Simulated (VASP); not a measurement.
# TiPd (Pm-3m) in VASP: relaxation of cell and atoms with r2SCAN

Aim: the relaxation of cell and atoms of TiPd with r2SCAN.

All numbers are computed with VASP 6.6.1; they aren't measurements. Logs are shortened: lines on timing, memory, paths and dates and some standing lists are left out, and cuts for length are marked.

## (1) The cell of the first run

The structure is cubic, space group Pm-3m (No. 221). Conventional cell: a = 3.180 Å, b = 3.180 Å, c = 3.180 Å, α = 90.00°, β = 90.00°, γ = 90.00°. Ti (site symmetry m-3m) has 8 Pd at 2.75 Å and 6 Ti at 3.18 Å within 3.6 Å. Pd (site symmetry m-3m) has 8 Ti at 2.75 Å and 6 Pd at 3.18 Å within 3.6 Å.

## (2) Relaxation of cell and atoms, r2SCAN

POSCAR

```
TiPd
1.0
    3.1800000000      0.0000000000      0.0000000000
    0.0000000000      3.1800000000      0.0000000000
    0.0000000000      0.0000000000      3.1800000000
Ti Pd
1 1
Direct
    0.5000000000      0.5000000000      0.5000000000
    0.0000000000      0.0000000000      0.0000000000
```

INCAR.step1

```
SYSTEM = TiPd
ALGO = Normal
EDIFF = 1E-4
ENCUT = 600
GGA = PE
ISMEAR = 0
LASPH = .TRUE.
LCHARG = .FALSE.
LREAL = .FALSE.
LWAVE = .TRUE.
NELM = 100
PREC = Accurate
SIGMA = 0.1
```

INCAR.step2

```
SYSTEM = TiPd
ALGO = Normal
EDIFF = 1E-7
EDIFFG = -0.005
ENCUT = 600
IBRION = 2
ISIF = 3
ISMEAR = 0
ISTART = 1
LASPH = .TRUE.
LCHARG = .FALSE.
LMIXTAU = .TRUE.
LREAL = .FALSE.
LWAVE = .FALSE.
METAGGA = R2SCAN
NELM = 100
NSW = 100
PREC = Accurate
SIGMA = 0.1
```

KPOINTS

```
k-points
0
G
  14 14 14
  0 0 0
```

Potentials or basis: VASP PAW PBE potentials, release 64 (Ti_sv, Pd).

Started as:

```
> cat potpaw_PBE.64/Ti_sv/POTCAR potpaw_PBE.64/Pd/POTCAR > POTCAR
> cp INCAR.step1 INCAR
> mpirun -np 1 vasp_std > vasp.out
> cp INCAR.step2 INCAR
> mpirun -np 1 vasp_std > vasp.out
```

OUTCAR:

```text
SYSTEM = TiPd
   EDIFF = 1E-7
   EDIFFG = -0.005
   ENCUT = 600
   IBRION = 2
   ISIF = 3
   ISMEAR = 0
   ISTART = 1
   LASPH = .TRUE.
   LREAL = .FALSE.
   METAGGA = R2SCAN
   NELM = 100
   NSW = 100
   PREC = Accurate

 ion  position               nearest neighbor table
   1  0.500  0.500  0.500-   2 2.75   2 2.75   2 2.75   2 2.75   2 2.75   2 2.75   2 2.75   2 2.75

   2  0.000  0.000  0.000-   1 2.75   1 2.75   1 2.75   1 2.75   1 2.75   1 2.75   1 2.75   1 2.75

  LATTYP: Found a simple cubic cell.
 ALAT       =     3.1800000000

  Lattice vectors:

 A1 = (   3.1800000000,   0.0000000000,   0.0000000000)
 A2 = (   0.0000000000,   3.1800000000,   0.0000000000)
 A3 = (   0.0000000000,   0.0000000000,   3.1800000000)

Analysis of symmetry for initial positions (statically):
=====================================================================
 Subroutine PRICEL returns:
 Original cell was already a primitive cell.

 Routine SETGRP: Setting up the symmetry group for a
 simple cubic supercell.

 Subroutine GETGRP returns: Found 48 space group operations
 (whereof 48 operations were pure point group operations)
 out of a pool of 48 trial point group operations.

The static configuration has the point symmetry O_h .

Analysis of symmetry for dynamics (positions and initial velocities):
=====================================================================
 Subroutine PRICEL returns:
 Original cell was already a primitive cell.

 Routine SETGRP: Setting up the symmetry group for a
 simple cubic supercell.

 Subroutine GETGRP returns: Found 48 space group operations
 (whereof 48 operations were pure point group operations)
 out of a pool of 48 trial point group operations.

The dynamic configuration has the point symmetry O_h .

 Subroutine INISYM returns: Found 48 space group operations
 (whereof 48 operations are pure point group operations),
 and found     1 'primitive' translations

----------------------------------------------------------------------------------------

                                     Primitive cell

  volume of cell :      32.1574

  direct lattice vectors                    reciprocal lattice vectors
     3.180000000  0.000000000  0.000000000     0.314465409  0.000000000  0.000000000
     0.000000000  3.180000000  0.000000000     0.000000000  0.314465409  0.000000000
     0.000000000  0.000000000  3.180000000     0.000000000  0.000000000  0.314465409

  length of vectors
     3.180000000  3.180000000  3.180000000     0.314465409  0.314465409  0.314465409

  position of ions in fractional coordinates (direct lattice)
     0.500000000  0.500000000  0.500000000
     0.000000000  0.000000000  0.000000000

  ion indices of the primitive-cell ions
   primitive index   ion index
                 1           1
                 2           2

----------------------------------------------------------------------------------------

 KPOINTS: k-points

Automatic generation of k-mesh.
 Grid dimensions read from file:
 generate k-points for:   14   14   14

 Generating k-lattice:

  Cartesian coordinates                     Fractional coordinates (reciprocal lattice)
     0.022461815  0.000000000  0.000000000     0.071428571  0.000000000  0.000000000
     0.000000000  0.022461815  0.000000000     0.000000000  0.071428571  0.000000000
     0.000000000  0.000000000  0.022461815     0.000000000  0.000000000  0.071428571

  Length of vectors
     0.022461815  0.022461815  0.022461815

  Shift w.r.t. Gamma in fractional coordinates (k-lattice)
     0.000000000  0.000000000  0.000000000

 Subroutine IBZKPT returns following result:
 ===========================================

 Found    120 irreducible k-points:

 Following reciprocal coordinates:
            Coordinates               Weight
  0.000000  0.000000  0.000000      1.000000
  0.071429  0.000000  0.000000      6.000000
  0.142857  0.000000  0.000000      6.000000
  0.214286  0.000000  0.000000      6.000000
  0.285714  0.000000  0.000000      6.000000
  0.357143  0.000000  0.000000      6.000000
[... 16 lines left out ...]
  0.285714  0.214286  0.000000     24.000000
  0.357143  0.214286  0.000000     24.000000
 [... further k-points ...]
   k-points           NKPTS =    120   k-points in BZ     NKDIM =    120   number of bands    NBANDS=     15
   number of dos      NEDOS =    301   number of ions     NIONS =      2
   total plane-waves  NPLWV =  21952
   dimension x,y,z NGX =    28 NGY =   28 NGZ =   28
   dimension x,y,z NGXF=    56 NGYF=   56 NGZF=   56
   ions per type =               1   1
   NGX,Y,Z   is equivalent  to a cutoff of  14.64, 14.64, 14.64 a.u.
   NGXF,Y,Z  is equivalent  to a cutoff of  29.28, 29.28, 29.28 a.u.
 SYSTEM =  TiPd
   PREC   = accura    normal or accurate (medium, high low for compatibility)
   ISTART =      1    job   : 0-new  1-cont  2-samecut
   ICHARG =      0    charge: 1-file 2-atom 10-const
   ISPIN  =      1    spin polarized calculation?
   LNONCOLLINEAR =      F non collinear calculations
   LSORBIT =      F    spin-orbit coupling
   LASPH  =      T    aspherical Exc in radial PAW
   ENCUT  =  600.0 eV  44.10 Ry    6.64 a.u.   6.35  6.35  6.35*2*pi/ulx,y,z
   NELM   =    100;   NELMIN=  2; NELMDL=  0     # of ELM steps
   EDIFF  = 0.1E-06   stopping-criterion for ELM
   LREAL  =      F    real-space projection
   EDIFFG = -.5E-02   stopping-criterion for IOM
   NSW    =    100    number of steps for IOM
   IBRION =      2    ionic relax: 0-MD 1-quasi-New 2-CG
   NFREE  =      1    steps in history (QN), initial steepest desc. (CG)
   ISIF   =      3    stress and relaxation
   ISYM   =      2    0-nonsym 1-usesym 2-fastsym
   POTIM  = 0.5000    time-step for ionic-motion
   TEBEG  =    0.0;   TEEND  =   0.0 temperature during run
   PSTRESS=    0.0 pullay stress
   NELECT =      22.0000    total number of electrons
   NUPDOWN=      -1.0000    fix difference up-down
   EMIN   =  10.00;   EMAX   =-10.00  energy-range for DOS
   EFERMI =   0.00;   METHOD = LEGACY
   ISMEAR =     0;   SIGMA  =   0.10  broadening in eV -4-tet -1-fermi 0-gaus
   EFERMI_NEDOS =   21; number of points for ismear=-14 and -15
   IALGO  =     38    algorithm
   IMIX   =      4    mixing-type and parameters
     AMIX     =   0.40;   BMIX     =  1.00
     AMIX_MAG =   1.60;   BMIX_MAG =  1.00
  volume/ion in A,a.u.               =      16.08       108.50
  Fermi-wavevector in a.u.,A,eV,Ry     =   1.442520  2.725968 28.311885  2.080865
  Thomas-Fermi vector in A             =   2.561031
   LORBIT       =      0    0 simple, 1 ext, 2 COOP (PROOUT), +10 PAW based schemes
   METAGGA = R2SCAN    functional components
   LHFCALC =     F    Hartree Fock is set to
   AEXX    =    0.0000 exact exchange contribution
   IVDW    =     0    specifies the selected vdW correction
   LEPSILON=     F    determine dielectric tensor
   LRPA    =     F    only Hartree local field effects (RPA)
 conjugate gradient relaxation of ions
 non-spin polarized calculation
 Gauss-broadening in eV      SIGMA  =   0.10
  energy-cutoff  :      600.00
  volume of cell :       32.16
 maximum number of plane-waves:      1108
 NGX is ok and might be reduce to    28
   NGX = 13   NGY = 13   NGZ = 13

--------------------------------------- Ionic step        1  -------------------------------------------

 number of electron      21.9999999 magnetization

 Free energy of the ion-electron system (eV)
  ---------------------------------------------------
  ext. energy  EPLUGINS =         0.00000000
  ---------------------------------------------------
  free energy    TOTEN  =       -36.84024095 eV

  energy without entropy =      -36.82270824  energy(sigma->0) =      -36.83147460

------------------------ aborting loop because EDIFF is reached ----------------------------------------

  FORCE on cell =-STRESS in cart. coord.  units (eV):
  Direction    XX          YY          ZZ          XY          YZ          ZX
  --------------------------------------------------------------------------------------
  -------------------------------------------------------------------------------------
  Total       -0.6286284     -0.6286284     -0.6286284      0.0000000      0.0000000      0.0000000
  in kB      -31.3201060    -31.3201060    -31.3201060      0.0000000      0.0000000      0.0000000
  external PRESSURE =     -31.3201060 kB  Pullay stress =       0.0000000 kB
[... 21 lines left out ...]
  energy  without entropy=      -36.8227082418  energy(sigma->0) =      -36.83147460

--------------------------------------- Ionic step        2  -------------------------------------------

 number of electron      22.0000001 magnetization

 E-fermi :  10.3232     XC(G=0): -13.5897

 val. band max:       10.3168479703   @ k =   0.3571   0.1429   0.0714
 cond. band min:      10.3250297296   @ k =   0.3571   0.2857   0.1429
 fundamental gap:      0.0081817593
 Fermi energy:        10.3231707021

 k-point     1 :       0.0000    0.0000    0.0000
  band No.  band energies     occupation
      1     -49.6319      2.00000
      2     -24.7348      2.00000
      3     -24.7348      2.00000
      4     -24.7348      2.00000
      5       2.3474      2.00000
      6       4.5882      2.00000
      7       4.5882      2.00000
      8       6.9653      2.00000
      9       6.9653      2.00000
     10       6.9653      2.00000
     11      10.8522      0.00000
     12      10.8522      0.00000
     13      12.6286      0.00000
     14      12.6286      0.00000
     15      12.6286      0.00000
[... 447 lines left out ...]
  energy  without entropy=      -36.8177881942  energy(sigma->0) =      -36.82646478

--------------------------------------- Ionic step        3  -------------------------------------------

 number of electron      22.0000001 magnetization

 Free energy of the ion-electron system (eV)
  ---------------------------------------------------
  ext. energy  EPLUGINS =         0.00000000
  ---------------------------------------------------
  free energy    TOTEN  =       -36.84650033 eV

  energy without entropy =      -36.82901126  energy(sigma->0) =      -36.83775579

 E-fermi :   9.9426     XC(G=0): -13.4287

 val. band max:        9.9375655186   @ k =   0.3571   0.2857   0.1429
 cond. band min:       9.9566037330   @ k =   0.5000   0.4286   0.0000
 fundamental gap:      0.0190382144
 Fermi energy:         9.9426378564

 k-point     1 :       0.0000    0.0000    0.0000
  band No.  band energies     occupation
      1     -50.0620      2.00000
      2     -25.1655      2.00000
      3     -25.1655      2.00000
      4     -25.1655      2.00000
      5       2.1108      2.00000
      6       4.4075      2.00000
      7       4.4075      2.00000
      8       6.6829      2.00000
      9       6.6829      2.00000
     10       6.6829      2.00000
     11      10.4583      0.00000
     12      10.4583      0.00000
     13      12.1607      0.00000
     14      12.1607      0.00000
     15      12.1607      0.00000
[... 443 lines left out ...]
  FREE ENERGIE OF THE ION-ELECTRON SYSTEM (eV)
  ---------------------------------------------------
  free  energy   TOTEN  =       -36.8465003266 eV

  energy  without entropy=      -36.8290112591  energy(sigma->0) =      -36.83775579

 reached required accuracy - stopping structural energy minimisation
```

Wall time 13 min (1 thread of Intel Xeon Platinum 8259CL at 2.50GHz (Skylake/Cascade Lake), shared host); peak memory 0.23 GiB.

What came out:

* Free energy: -36.8465 eV
* Relaxed volume: 15.77 Å³/atom
* Relaxed cell: a = 3.159 Å, b = 3.159 Å, c = 3.159 Å, α = 90.00°, β = 90.00°, γ = 90.00°
* Space group after relaxing (to 0.1 Å): Pm-3m (No. 221)
* Energy gained by relaxing: 3.1 meV/atom
* Ionic steps: 3
* Pressure after relaxing: 0.0 GPa
* Band gap on the k mesh: zero (bands 11 and 12 overlap by 2.37 eV)

Step by step:
```
step  energy change (eV)  largest force (eV/Å)  pressure (GPa)  volume (Å³)
   1              0.0000                0.0000           -3.13        32.16
   2              0.0051                0.0000            4.60        30.72
   3             -0.0063                0.0000           -0.01        31.53
```

Final structure:
```
Ti Pd
1.0
     3.15926    0.00000    0.00000
     0.00000    3.15926    0.00000
     0.00000    0.00000    3.15926
Ti Pd
1 1
Direct
  0.50000 0.50000 0.50000
  0.00000 0.00000 0.00000
```

Caveat: the PAW data sets were made with another functional, which shifts forces and pressure a little.
